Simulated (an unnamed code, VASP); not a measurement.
# SnTe: VASP beside the unnamed code, part 2 of 2

One calculation is typed for both programs; each brings its own data sets. How far apart do they land? The cell is taken from a series of runs on this material, whose earlier steps may have relaxed, scaled, displaced or heated it; both programs get it as it stands.

VASP 6.6.1 and the unnamed code.

So far: Starting point; VASP: zone-centre phonons, PBEsol.

## (3) the unnamed code: zone-centre phonons, PBEsol

Level of this step: the unnamed code beside VASP: Kohn-Sham DFT, plane waves, PBEsol (unnamed code).

The unnamed code runs on its PAW soft_1 files.

The same cell, functional, mesh and smearing now go to the unnamed code, which takes its cutoff from its data sets.

The input, input.yaml:

```yaml
crystal:
  lattice:
    - [0.0, 3.5767646027, 3.5767646027]
    - [3.5767646027, 0.0, 3.5767646027]
    - [3.5767646027, 3.5767646027, 0.0]
  atoms:
    - { symbol: Sn, position: [0.0, 0.0, 0.0] }
    - { symbol: Te, position: [0.75, 0.75, 0.75] }
kpoints:
  mp_grid: { grid: [12, 12, 12] }
hamiltonian:
  xc: pbesol
  pseudopotentials: { kind: paw, paw: { folder: soft_1 }, xc_functional: pbe }
scf:
  occupations: { method: methfessel_paxton, width: 0.2 }
output:
  eigenvalues: true
phonons:
  method: dfpt
  qmesh: [4, 4, 4]
  temperatures: { t_max: 1000, t_step: 50 }
  qpath:
    path:
      - [[0.0, 0.0, 0.0], [-0.5, -0.5, 0.0], [-0.375, -0.375, 0.25]]
      - [[-0.375, 0.0, 0.375], [0.0, 0.0, 0.0], [0.0, 0.0, 0.5], [-0.5, -0.25, 0.25], [-0.5, -0.5, 0.0]]
    npoints: 10
```

Started as:

```sh
dft run input.yaml --threads 4 --pin off --max-ram 10240MiB --backend cpu --events-out ev --progress --plain --runs-dir out
```

Numbers of over 12 decimals in the logs are rounded to 6 here.

What it wrote:

```text
Warning: phonons: the dynamical matrix that this run interpolates holds no multipole term above the dipole-dipole one, and a site of this crystal is no centre of inversion, so its interpolated transverse optical and acoustic branches and sound speeds can stay off near Gamma, and the density of states and the thermodynamics with them. What a run solves at a wave vector of phonons.qpoints, Gamma apart, where the deck admits one, is free of this, and under fd what a larger phonons.supercell samples
Engine: dft, x86_64-unknown-linux-gnu
Pseudopotentials: kind: paw
Pseudopotential: Sn, paw, valence charge 14, recommended cutoff 420 eV (normal), soft_1/Sn.paw
Pseudopotential: Te, paw, valence charge 16, recommended cutoff 420 eV (normal), soft_1/Te.paw
Functional definition: PBEsol
  exchange = pbesol_x
  correlation = pbesol_c
Crystal: 2 atoms, lattice volume = 91.517 Å³
Basis set: ecut = 420 eV, 1807 PW (Γ), exchange–correlation on 72×72×72 points (8 copies of the dense FFT grid, shifted against one another)
Bands: 19, of which v1, the nominal top of the filled ones, is band 15 counted from 1 (14 counted from 0)
Symmetry: 24 space group operations
k-points: 72 of 1728 (time reversal used)
Non-local potential: Sn, projectors of the file, l = 0: 2, l = 1: 2, l = 2: 2, l = 3: 1
Non-local potential: Te, projectors of the file, l = 0: 2, l = 1: 2, l = 2: 2, l = 3: 1
PAW form: soft (Blöchl's): semilocal exchange-correlation on the pseudo side does not see the compensation charge
PAW frozen core: Sn, regenerated for the run's functional, and the local potential with it (the file was generated under x = pbe(κ = 0.804, μ = 0.219515), c = pbe(β = 0.066725))
PAW frozen core: Te, regenerated for the run's functional, and the local potential with it (the file was generated under x = pbe(κ = 0.804, μ = 0.219515), c = pbe(β = 0.066725))
PAW one-centre angular grid: Sn, 590 points (default); XC on 64 Gauss nodes
PAW one-centre angular grid: Te, 590 points (default); XC on 64 Gauss nodes
Initial density: superposition of atomic densities (chi_scale 0.1, normalization cell, long waves kept (reshape's long-wave potential 0.00 eV rms))
Initial wavefunctions: pseudopotential atomic-orbital guess
Functional: x = pbesol(κ = 0.804, μ = 0.123457), c = pbesol(β = 0.046)
SCF iter   1: F=—  HF=-12851.338239 eV  |F-HF|=—  |Δ(HF+E_count)|=         —  Δρ=1.18e-2  dr2=2.42e-1  ethr=3.10e-3  ⟨swp⟩=6.7  Hψ=7281  notcnv=0
preconditioner: auto → none  [metal: Δε(μ)=0.097 eV  Ē_g=7.948 eV  σ=0.200 eV  W_gap=0.40  n_scr=14 (ndim 8)  ℏωp=12.3 eV  f_vac=0.154  D(μ)=0.08/eV (n_scr^D=0)  sad-step TF]
SCF iter   2: F=—  HF=-12851.306997 eV  |F-HF|=—  |Δ(HF+E_count)|=   3.12e-2  S|Δr|=    0.00e0  Δρ=7.87e-3  dr2=1.15e-1  ethr=8.05e-4  ⟨swp⟩=1.0  Hψ=1944  notcnv=0
SCF iter   3: F=—  HF=-12851.285382 eV  |F-HF|=—  |Δ(HF+E_count)|=   2.16e-2  S|Δr|=    0.00e0  Δρ=1.04e-3  dr2=1.08e-3  ethr=3.83e-4  ⟨swp⟩=2.0  Hψ=1547  notcnv=0
SCF iter   4: F=—  HF=-12851.287254 eV  |F-HF|=—  |Δ(HF+E_count)|=   1.87e-3  S|Δr|=    0.00e0  Δρ=5.73e-4  dr2=2.93e-4  ethr=3.59e-6  ⟨swp⟩=2.3  Hψ=2147  notcnv=0
SCF iter   5: F=—  HF=-12851.287145 eV  |F-HF|=—  |Δ(HF+E_count)|=   1.10e-4  S|Δr|=    0.00e0  Δρ=1.18e-4  dr2=2.60e-5  ethr=9.78e-7  ⟨swp⟩=2.0  Hψ=2105  notcnv=0
SCF iter   6: F=—  HF=-12851.287154 eV  |F-HF|=—  |Δ(HF+E_count)|=   9.19e-6  S|Δr|=    0.00e0  Δρ=5.75e-5  dr2=8.82e-6  ethr=8.67e-8  ⟨swp⟩=2.4  Hψ=2278  notcnv=0
SCF iter   7: F=—  HF=-12851.287153 eV  |F-HF|=—  |Δ(HF+E_count)|=   1.01e-6  S|Δr|=    0.00e0  Δρ=1.72e-5  dr2=7.54e-7  ethr=2.94e-8  ⟨swp⟩=2.0  Hψ=1588  notcnv=0
SCF iter   8: F=—  HF=-12851.287152 eV  |F-HF|=—  |Δ(HF+E_count)|=   9.71e-7  S|Δr|=    0.00e0  Δρ=2.23e-6  dr2=9.56e-9  ethr=2.51e-9  ⟨swp⟩=2.0  Hψ=1739  notcnv=0
SCF iter   9: F=—  HF=-12851.287152 eV  |F-HF|=—  |Δ(HF+E_count)|=   1.05e-8  S|Δr|=    0.00e0  Δρ=3.76e-7  dr2=1.65e-10  ethr=3.19e-11  ⟨swp⟩=2.6  Hψ=2152  notcnv=0
SCF iter  10: F=-12851.287152 eV  HF=-12851.287152 eV  |F-HF|=7.28e-12  |Δ(HF+E_count)|=  1.27e-11  S|Δr|=    0.00e0  Δρ=4.89e-8  dr2=2.41e-12  ethr=1.00e-12  ⟨swp⟩=6.7  Hψ=8440  notcnv=0
SCF 1 converged in 10 iterations: F = -12851.287152 eV  dr2 = 2.41e-12
  greatest PAW one-centre occupation: 0.998 electrons in one spin orbital (limit 2), on the Te atom at site 1 (counted from 0), in its partial waves of l = 2
Initial density: read from a saved state, or passed on in memory by an earlier SCF of this step, an earlier step, the calling program or the single point that the run made first
iter 1 solved again at ethr=2.55e-7 eV; its pass at ethr=3.10e-3 eV (dr2=7.64e-5 eV) is discarded
SCF iter   1: F=—  HF=-12851.287152 eV  |F-HF|=—  |Δ(HF+E_count)|=         —  Δρ=1.02e-6  dr2=6.61e-10  ethr=2.55e-7  ⟨swp⟩=3.3  Hψ=11412  notcnv=0
eigensolver tolerance schedule: the retry pair's looser diagonalisation over-reported the residual by 115479.51 of it (diagonalisation noise at an unbounded share of the residual, at the tolerance the schedule requests for it); recorded, not acted on — ethr = c·dr2/N_el stays at c = 1.0e-1
preconditioner: auto → none  [metal: Δε(μ)=0.041 eV  Ē_g=7.847 eV  σ=0.200 eV  W_gap=0.17  n_scr=14 (ndim 8)  ℏωp=12.3 eV  f_vac=0.194  D(μ)=0.28/eV (n_scr^D=0)]
[...]
SCF 2 converged in 6 iterations: F = -12851.287152 eV  dr2 = 7.21e-12
phonons: the bands overlap, so this run is a metal and interpolates without the dipole-dipole term. If the crystal is really an insulator or semiconductor, its LO-TO splitting is missing
NSCF: frozen V_eff on 72 k-points
WARN: eigensolver did not converge in 24 slots of this pass, the one above among them; of largest residual over every band (k=12): 1 band(s) unlocked (lowest unlocked band 18, counted from 0; max residual 2.66e-4 eV among the unlocked bands, 2.66e-4 eV over every band); of lowest unlocked band (k=5): band 18
NSCF: frozen V_eff on 163 k-points
DFPT response loops at q = (0, 0, 0) (fractional): preconditioner auto → none (partly filled bands, converged f_vac=0.194); β = 0.50; Broyden in place of MSR1
NSCF: frozen V_eff on 1872 k-points
DFPT response loops at q = (0, 0, 0.25) (fractional): mixed as the last ones told, above
NSCF: frozen V_eff on 952 k-points
DFPT response loops at q = (0, 0, -0.5) (fractional): mixed as the last ones told, above
NSCF: frozen V_eff on 1020 k-points
DFPT response loops at q = (0, 0.25, 0.25) (fractional): mixed as the last ones told, above
NSCF: frozen V_eff on 3456 k-points
DFPT response loops at q = (0, 0.25, -0.5) (fractional): mixed as the last ones told, above
NSCF: frozen V_eff on 1872 k-points
DFPT response loops at q = (0, 0.25, -0.25) (fractional): mixed as the last ones told, above
NSCF: frozen V_eff on 560 k-points
DFPT response loops at q = (0, -0.5, -0.5) (fractional): mixed as the last ones told, above
NSCF: frozen V_eff on 1020 k-points
DFPT response loops at q = (0.25, -0.5, -0.25) (fractional): mixed as the last ones told, above
SCF converged after 10 iterations
Stability not checked: this state was not tested for a lower state beside it, because cold or Methfessel-Paxton smearing, or corrected tetrahedra, fill the levels in a way that the test cannot read (fill_not_monotonic; see scf.lower_state_search)
Free energy (F): -12851.287152 eV
Harris-Foulkes:  -12851.287152 eV  (|F-HF|=7.28e-12)
Internal energy: -12851.289171 eV  (E = F + TS)
E sigma→0 (E₀):  -12851.287657 eV
Entropy (-TS):   0.002019 eV (1.009 meV/atom)
Fermi energy:    5.194188 eV
--- Per-component energies (eV) ---
  E_band       = -478.711343
  E_kinetic    = 337.646404
  E_local      = -3515.720685  (includes V_loc(G=0)·N_el)
  E_nonlocal   = 215.410610
  E_hartree    = 1690.664484
  E_xc         = -244.961758
  E_vxc        = -180.337086  (∫ρ·V_xc dr)
  E_paw        = -8887.627197  (= ΣΔE_a)
  E_vpaw       = -717.039863  (= ΣTr[D̂ρ^β])
  E_aug_tail   = 0.000373  (compensation charges beyond the density's cutoff)
  E_ewald      = -2447.361053
  E_core_change = 0.659651  (= ΣΔE_core)
  E_smearing   = 0.002019  (= −TS)
  E_closure    = 0.000000  (closes the sum)
  Σ components = -12851.287152   (vs F -12851.287152, Δ=0.00e0)
--- Band table (eV; the first three rows and the last of 72) ---
  k-point 0: bands = [... 11 lower, 0.0216, 3.1702, 3.1702, 3.1702, 6.1382, 6.1382, 6.1382, 9.1360]
  k-point 1: bands = [... 11 lower, -0.1433, 3.1218, 3.1218, 3.2231, 6.1792, 6.2182, 6.2182, 9.3785]
  k-point 2: bands = [... 11 lower, -0.5492, 3.0009, 3.0009, 3.2855, 6.4018, 6.4182, 6.4182, 9.9492]
  k-point 71: bands = [... 11 lower, -2.2812, 1.6462, 1.7384, 5.2302, 6.5074, 7.3513, 8.2696, 10.4611]
--- Phonons (Γ-DFPT): 2 representative perturbations + reference (Σ response iterations 6) ---
  ASR residual: 3.075e-5 → 0.000e0 eV/Å²; symmetrization residual: 2.592e-5 eV/Å²
  ASR residual per site (eV/Å²): 3.08e-5 6.96e-6
  Γ frequencies (cm⁻¹): 0.00 0.00 0.00 103.67 103.67 103.67
--- Phonons (arbitrary-q DFPT): 8 irreducible q on the 4×4×4 mesh ---
  q = [0.0000, 0.0000, 0.0000] (star 1, of the zone-centre solve; hermiticity 2.13e-5, symmetrization 2.20e-11): -0.00 0.00 0.00 103.67 103.67 103.67
  q = [0.0000, 0.0000, 0.2500] (star 8, 2 solved perturbations on 936 of 1728 k-point pairs; hermiticity 1.19e-5, symmetrization 1.00e-11): -11.45 -11.45 35.42 101.64 101.64 115.32
  q = [0.0000, 0.0000, -0.5000] (star 4, 2 solved perturbations on 476 of 1728 k-point pairs; hermiticity 6.94e-6, symmetrization 1.10e-11): -6.13 -6.13 62.05 99.92 99.92 111.60
  q = [0.0000, 0.2500, 0.2500] (star 6, 4 solved perturbations in 1608 linear systems a pass and spin channel, the states on 510 of 1728 k-point pairs; hermiticity 1.76e-5, symmetrization 9.12e-13): -30.94 -30.94 52.87 92.76 92.76 113.67
  q = [0.0000, 0.2500, -0.5000] (star 24, 4 solved perturbations in 5328 linear systems a pass and spin channel, the states on 1728 of 1728 k-point pairs; hermiticity 9.41e-6, symmetrization 7.76e-12): -20.94 -19.12 73.17 88.31 88.88 107.24
  q = [0.0000, 0.2500, -0.2500] (star 12, 4 solved perturbations in 2892 linear systems a pass and spin channel, the states on 936 of 1728 k-point pairs; hermiticity 2.02e-5, symmetrization 7.72e-12): -27.62 -3.84 59.82 93.33 97.39 108.64
  q = [0.0000, -0.5000, -0.5000] (star 3, 4 solved perturbations in 886 linear systems a pass and spin channel, the states on 280 of 1728 k-point pairs; hermiticity 5.51e-6, symmetrization 3.13e-12): -32.88 -32.88 73.66 73.66 88.08 91.44
  q = [0.2500, -0.5000, -0.2500] (star 6, 4 solved perturbations in 1544 linear systems a pass and spin channel, the states on 510 of 1728 k-point pairs; hermiticity 4.49e-6, symmetrization 3.54e-12): -30.58 14.78 76.93 86.37 86.63 98.91
  sum rule: each row above includes the acoustic sum rule's correction from the zone centre's row sums; it moved no ω² by more than (0.27 cm⁻¹)²
  mesh force constants: q→R imaginary residual 3.91e-18; ASR residual 3.075e-5 → 0.000e0 eV/Å²; symmetrization residual 1.110e-15 eV/Å²
  interpolated dispersion: 62 rows × 6 modes
  density of states and harmonic sums: on the 16×16×16 q-mesh, interpolated from the force constants of a 4×4×4 supercell (no non-analytic term)
  largest difference from the sums on the solved wave vectors: F 4.40e-2 eV, S 5.20e-5 and C_V 8.02e-6 eV/K
  zero-point energy: 0.022106 eV/cell   skipped modes (ω ≤ 0): 267, of them read as no rigid motion or as one in doubt: 264 (1.828e0 modes/cell left out, lowest -33.70 cm⁻¹)   left out of the sums: 3.05e-1 of the cell's modes: C_V's classical limit lies that fraction below 3 k_B per atom; for a crystal, a wire or a layer, F and S can be off by more, and a phonons.interpolated_qmesh denser along its periods is the remedy for the sampling
```

It took 5.6 min on 4 threads of Intel Xeon 6975P-C (Granite Rapids), shared host; peak memory 6.1 GiB.

The column dr2 measures how far the density is from self-consistency, as an energy; F and HF (Harris–Foulkes) agree once it is small.

## (4) Side by side

Known differences besides the potentials themselves: VASP's run holds the zone centre alone; the data sets hold 30 valence electrons in the unnamed code (on its PAW soft_1 files) and 20 in VASP; the cutoff is 420 eV in the unnamed code and 500 eV in VASP; the unnamed code makes its cores anew for this functional, VASP keeps those of its PBE data sets. Total energies have different zeros and are not compared.

Both answers:

```
                  quantity  unnamed  VASP  difference
optical mode 1 to 3 (cm⁻¹)   103.7  104.6     -0.88 %
```

Modes are paired by rising frequency, not by their patterns, so a pair may set unlike modes beside each other; they are those without the splitting of longitudinal modes.

## (5) Outcome

* r.m.s. difference of the optical zone-centre modes, each program's sorted by frequency (zone-centre phonons, PBEsol): 0.92 cm⁻¹
* difference in optical mode 1 to 3 (zone-centre phonons, PBEsol): -0.9 %

In words: The r.m.s. difference of the optical zone-centre modes, each program's sorted by frequency is 0.92 cm⁻¹ (zone-centre phonons, PBEsol). The data sets hold unlike numbers of valence electrons (30 in the unnamed code and 20 in VASP), so part of the differences may come from the potentials. Among the rows given in per cent, the largest difference of the zone-centre phonons, PBEsol pair is in optical mode 1 to 3, -0.9 %. How closely two codes agree says nothing of how well the functional describes the real material.

[Lines on the potential files, build, host, timing and source positions are cut from VASP's logs without a mark.]

[Logs are printed without paths, hosts, clocks, repeated set-up lines and the standing remarks that a program may print on its own settings, such as how far it seeks lower states.]

[Hosts, paths, dates, database ids (printed as entryN), source tags and the programs' standing remarks are cut or masked in the printed files.]

[VASP runs that did not converge can be left out without a line of their own.]
